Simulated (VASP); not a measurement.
# Ca3GeN in VASP: a series of runs

The runs below take Ca3GeN through relaxation of cell and atoms, single point, with PBEsol.

Program: VASP 6.6.1. These are calculated values, not measurements. Logs are shortened: lines on timing, memory, paths and dates and some standing lists are left out, and cuts for length are marked.

### 1 The cell of the first run

Symmetry: Pm-3m, No. 221, cubic system. Conventional cell: a = 4.757 Å, b = 4.757 Å, c = 4.757 Å, α = 90.00°, β = 90.00°, γ = 90.00°. Within 3.1 Å of Ca (site symmetry 4/mmm) lie 2 N at 2.38 Å. Within 4.4 Å of Ge (site symmetry m-3m) lie 12 Ca at 3.36 Å and 8 N at 4.12 Å. N (site symmetry m-3m) has 6 Ca at 2.38 Å within 3.1 Å.

### 2 Relaxation of cell and atoms, PBEsol

INCAR

```
SYSTEM = Ca3GeN
PREC = Accurate
ENCUT = 600
EDIFF = 1E-6
ISMEAR = 0
SIGMA = 0.1
LREAL = .False.
LASPH = .True.
NELM = 100
ALGO = Normal
ISIF = 3
LWAVE = .False.
LCHARG = .False.
GGA = PS
IBRION = 2
NSW = 100
EDIFFG = -0.005
```

KPOINTS

```
regular mesh
0
Gamma
  8 8 8
  0 0 0
```

POSCAR

```
Ca3GeN
1.0
    4.7573000000      0.0000000000      0.0000000000
    0.0000000000      4.7573000000      0.0000000000
    0.0000000000      0.0000000000      4.7573000000
Ca Ge N
3 1 1
Direct
    0.0000000000      0.5000000000      0.5000000000
    0.5000000000      0.0000000000      0.5000000000
    0.5000000000      0.5000000000      0.0000000000
    0.0000000000      0.0000000000      0.0000000000
    0.5000000000      0.5000000000      0.5000000000
```

Potentials or basis: VASP PAW PBE potentials, release 64 (Ca_sv, Ge_d, N).

Started as:

```console
cat potpaw_PBE.64/Ca_sv/POTCAR potpaw_PBE.64/Ge_d/POTCAR potpaw_PBE.64/N/POTCAR > POTCAR
mpirun -np 1 vasp_std > vasp.out
```

OUTCAR:

```text
SYSTEM = Ca3GeN
   PREC = Accurate
   ENCUT = 600
   EDIFF = 1E-6
   ISMEAR = 0
   LREAL = .False.
   LASPH = .True.
   NELM = 100
   ISIF = 3
   GGA = PS
   IBRION = 2
   NSW = 100
   EDIFFG = -0.005

 ion  position               nearest neighbor table
   1  0.000  0.500  0.500-   5 2.38   5 2.38
   2  0.500  0.000  0.500-   5 2.38   5 2.38
   3  0.500  0.500  0.000-   5 2.38   5 2.38
   4  0.000  0.000  0.000-
   5  0.500  0.500  0.500-   1 2.38   2 2.38   3 2.38   3 2.38   2 2.38   1 2.38

  LATTYP: Found a simple cubic cell.
 ALAT       =     4.7573000000

  Lattice vectors:

 A1 = (   4.7573000000,   0.0000000000,   0.0000000000)
 A2 = (   0.0000000000,   4.7573000000,   0.0000000000)
 A3 = (   0.0000000000,   0.0000000000,   4.7573000000)

Analysis of symmetry for initial positions (statically):
=====================================================================
 Subroutine PRICEL returns:
 Original cell was already a primitive cell.

 Routine SETGRP: Setting up the symmetry group for a
 simple cubic supercell.

 Subroutine GETGRP returns: Found 48 space group operations
 (whereof 48 operations were pure point group operations)
 out of a pool of 48 trial point group operations.

The static configuration has the point symmetry O_h .

Analysis of symmetry for dynamics (positions and initial velocities):
=====================================================================
 Subroutine PRICEL returns:
 Original cell was already a primitive cell.

 Routine SETGRP: Setting up the symmetry group for a
 simple cubic supercell.

 Subroutine GETGRP returns: Found 48 space group operations
 (whereof 48 operations were pure point group operations)
 out of a pool of 48 trial point group operations.

The dynamic configuration has the point symmetry O_h .

 Subroutine INISYM returns: Found 48 space group operations
 (whereof 48 operations are pure point group operations),
 and found     1 'primitive' translations

----------------------------------------------------------------------------------------

                                     Primitive cell

  volume of cell :     107.6668

  direct lattice vectors                    reciprocal lattice vectors
     4.757300000  0.000000000  0.000000000     0.210203267  0.000000000  0.000000000
     0.000000000  4.757300000  0.000000000     0.000000000  0.210203267  0.000000000
     0.000000000  0.000000000  4.757300000     0.000000000  0.000000000  0.210203267

  length of vectors
     4.757300000  4.757300000  4.757300000     0.210203267  0.210203267  0.210203267

  position of ions in fractional coordinates (direct lattice)
     0.000000000  0.500000000  0.500000000
     0.500000000  0.000000000  0.500000000
     0.500000000  0.500000000  0.000000000
     0.000000000  0.000000000  0.000000000
     0.500000000  0.500000000  0.500000000

  ion indices of the primitive-cell ions
   primitive index   ion index
                 1           1
                 2           2
                 3           3
                 4           4
                 5           5

----------------------------------------------------------------------------------------

 KPOINTS: regular mesh

Automatic generation of k-mesh.
 Grid dimensions read from file:
 generate k-points for:    8    8    8

[... 65 lines left out ...]
   EDIFFG = -.5E-02   stopping-criterion for IOM
   NSW    =    100    number of steps for IOM
   IBRION =      2    ionic relax: 0-MD 1-quasi-New 2-CG
   NFREE  =      1    steps in history (QN), initial steepest desc. (CG)
   ISIF   =      3    stress and relaxation
   ISYM   =      2    0-nonsym 1-usesym 2-fastsym
   POTIM  = 0.5000    time-step for ionic-motion
   TEBEG  =    0.0;   TEEND  =   0.0 temperature during run
   PSTRESS=    0.0 pullay stress
   NELECT =      49.0000    total number of electrons
   NUPDOWN=      -1.0000    fix difference up-down
   EMIN   =  10.00;   EMAX   =-10.00  energy-range for DOS
   EFERMI =   0.00;   METHOD = LEGACY
   ISMEAR =     0;   SIGMA  =   0.10  broadening in eV -4-tet -1-fermi 0-gaus
   EFERMI_NEDOS =   21; number of points for ismear=-14 and -15
   IALGO  =     38    algorithm
   IMIX   =      4    mixing-type and parameters
     AMIX     =   0.40;   BMIX     =  1.00
     AMIX_MAG =   1.60;   BMIX_MAG =  1.00
  volume/ion in A,a.u.               =      21.53       145.31
  Fermi-wavevector in a.u.,A,eV,Ry     =   1.259253  2.379643 21.575004  1.585718
  Thomas-Fermi vector in A             =   2.392822
   LORBIT       =      0    0 simple, 1 ext, 2 COOP (PROOUT), +10 PAW based schemes
   GGA     = PS    functional components
   LHFCALC =     F    Hartree Fock is set to
   AEXX    =    0.0000 exact exchange contribution
   IVDW    =     0    specifies the selected vdW correction
   LEPSILON=     F    determine dielectric tensor
   LRPA    =     F    only Hartree local field effects (RPA)
 conjugate gradient relaxation of ions
 non-spin polarized calculation
 Gauss-broadening in eV      SIGMA  =   0.10
  energy-cutoff  :      600.00
  volume of cell :      107.67
 maximum number of plane-waves:      3695
 NGX is ok and might be reduce to    40
   NGX = 19   NGY = 19   NGZ = 19

--------------------------------------- Ionic step        1  -------------------------------------------

 number of electron      48.9999975 magnetization

 Free energy of the ion-electron system (eV)
  ---------------------------------------------------
  ext. energy  EPLUGINS =         0.00000000
  ---------------------------------------------------
  free energy    TOTEN  =       -23.92439454 eV

  energy without entropy =      -23.90410175  energy(sigma->0) =      -23.91424815

------------------------ aborting loop because EDIFF is reached ----------------------------------------

  FORCE on cell =-STRESS in cart. coord.  units (eV):
  Direction    XX          YY          ZZ          XY          YZ          ZX
  --------------------------------------------------------------------------------------
  -------------------------------------------------------------------------------------
  Total        0.1086749      0.1086749      0.1086749      0.0000000     -0.0000000      0.0000000
  in kB        1.6171794      1.6171794      1.6171794      0.0000000     -0.0000000      0.0000000
  external PRESSURE =       1.6171794 kB  Pullay stress =       0.0000000 kB

 VOLUME and BASIS-vectors are now :
 -----------------------------------------------------------------------------
  energy-cutoff  :      600.00
  volume of cell :      107.67
      direct lattice vectors                 reciprocal lattice vectors
     4.757300000  0.000000000  0.000000000     0.210203267  0.000000000  0.000000000
     0.000000000  4.757300000  0.000000000     0.000000000  0.210203267  0.000000000
     0.000000000  0.000000000  4.757300000     0.000000000  0.000000000  0.210203267

 POSITION                                       TOTAL-FORCE (eV/Angst)
 -----------------------------------------------------------------------------------
      0.00000      2.37865      2.37865         0.000000      0.000000      0.000000
      2.37865      0.00000      2.37865         0.000000      0.000000      0.000000
      2.37865      2.37865      0.00000         0.000000      0.000000      0.000000
      0.00000      0.00000      0.00000         0.000000      0.000000      0.000000
      2.37865      2.37865      2.37865         0.000000      0.000000      0.000000
 -----------------------------------------------------------------------------------
    total drift:                               -0.000000      0.000000     -0.000000

  FREE ENERGIE OF THE ION-ELECTRON SYSTEM (eV)
  ---------------------------------------------------
  free  energy   TOTEN  =       -23.9243945406 eV

  energy  without entropy=      -23.9041017524  energy(sigma->0) =      -23.91424815

--------------------------------------- Ionic step        2  -------------------------------------------

 number of electron      48.9999977 magnetization

 Free energy of the ion-electron system (eV)
  ---------------------------------------------------
  ext. energy  EPLUGINS =         0.00000000
  ---------------------------------------------------
  free energy    TOTEN  =       -23.92453506 eV

  energy without entropy =      -23.90419718  energy(sigma->0) =      -23.91436612

 E-fermi :   3.0926     XC(G=0):  -9.7964

 val. band max:        3.0576569844   @ k =   0.2500   0.2500   0.1250
 cond. band min:       3.1026910766   @ k =   0.5000   0.1250   0.0000
 fundamental gap:      0.0450340922
 Fermi energy:         3.0926395206

 k-point     1 :       0.0000    0.0000    0.0000
  band No.  band energies     occupation
      1     -36.4111      2.00000
      2     -36.3071      2.00000
      3     -36.3071      2.00000
      4     -19.9966      2.00000
      5     -19.9966      2.00000
      6     -19.9966      2.00000
[... 757 lines left out ...]
     28       6.5577      0.00000
     29       6.6402      0.00000

 [... further k-points ...]

------------------------ aborting loop because EDIFF is reached ----------------------------------------

  FORCE on cell =-STRESS in cart. coord.  units (eV):
  Direction    XX          YY          ZZ          XY          YZ          ZX
  --------------------------------------------------------------------------------------
  -------------------------------------------------------------------------------------
  Total       -0.0248488     -0.0248488     -0.0248488      0.0000000      0.0000000     -0.0000000
  in kB       -0.3686114     -0.3686114     -0.3686114      0.0000000      0.0000000     -0.0000000
  external PRESSURE =      -0.3686114 kB  Pullay stress =       0.0000000 kB

 VOLUME and BASIS-vectors are now :
 -----------------------------------------------------------------------------
  energy-cutoff  :      600.00
  volume of cell :      108.01
      direct lattice vectors                 reciprocal lattice vectors
     4.762288282  0.000000000  0.000000000     0.209983088 -0.000000000  0.000000000
     0.000000000  4.762288282 -0.000000000     0.000000000  0.209983088  0.000000000
    -0.000000000 -0.000000000  4.762288282     0.000000000  0.000000000  0.209983088

 POSITION                                       TOTAL-FORCE (eV/Angst)
 -----------------------------------------------------------------------------------
     -0.00000      2.38114      2.38114        -0.000000      0.000000      0.000000
      2.38114     -0.00000      2.38114        -0.000000      0.000000      0.000000
      2.38114      2.38114     -0.00000         0.000000     -0.000000      0.000000
      0.00000      0.00000      0.00000        -0.000000      0.000000      0.000000
      2.38114      2.38114      2.38114        -0.000000     -0.000000      0.000000
 -----------------------------------------------------------------------------------
    total drift:                               -0.000000      0.000000     -0.000000

  FREE ENERGIE OF THE ION-ELECTRON SYSTEM (eV)
  ---------------------------------------------------
  free  energy   TOTEN  =       -23.9245350564 eV

  energy  without entropy=      -23.9041971844  energy(sigma->0) =      -23.91436612

 reached required accuracy - stopping structural energy minimisation
```

It took 2.7 min on 1 thread of Intel Xeon Platinum 8559C (Emerald Rapids), shared host; peak memory 0.33 GiB.

Results:

```
Free energy                           : -23.9245 eV
Relaxed volume                        : 21.60 Å³/atom
Relaxed cell                          : a = 4.762 Å, b = 4.762 Å, c = 4.762 Å, α = 90.00°, β = 90.00°, γ = 90.00°
Space group after relaxing (to 0.1 Å) : Pm-3m (No. 221)
Energy gained by relaxing             : 0.0 meV/atom
Ionic steps                           : 2
Pressure after relaxing               : 0.0 GPa
Band gap on the k mesh                : zero (an odd number of electrons rules out a gap without spin polarisation)
```

The path:
```csv
step,energy change (eV),largest force (eV/Å),pressure (GPa),volume (Å³)
1,0.0000,0.0000,0.16,107.67
2,-0.0001,0.0000,-0.04,108.01
```

Final structure:
```cif
data_structure
_symmetry_space_group_name_H-M 'P 1'
_symmetry_Int_Tables_number 1
_cell_length_a 4.7623
_cell_length_b 4.7623
_cell_length_c 4.7623
_cell_angle_alpha 90.000
_cell_angle_beta 90.000
_cell_angle_gamma 90.000
_cell_volume 108.01
loop_
_atom_site_label
_atom_site_type_symbol
_atom_site_fract_x
_atom_site_fract_y
_atom_site_fract_z
_atom_site_occupancy
Ca1 Ca 0.00000 0.50000 0.50000 1
Ca2 Ca 0.50000 0.00000 0.50000 1
Ca3 Ca 0.50000 0.50000 0.00000 1
Ge1 Ge 0.00000 0.00000 0.00000 1
N1 N 0.50000 0.50000 0.50000 1
```

Caveat: the PAW data sets were made with another functional, which shifts forces and pressure a little.

(Part 1 of 2 ends here.)
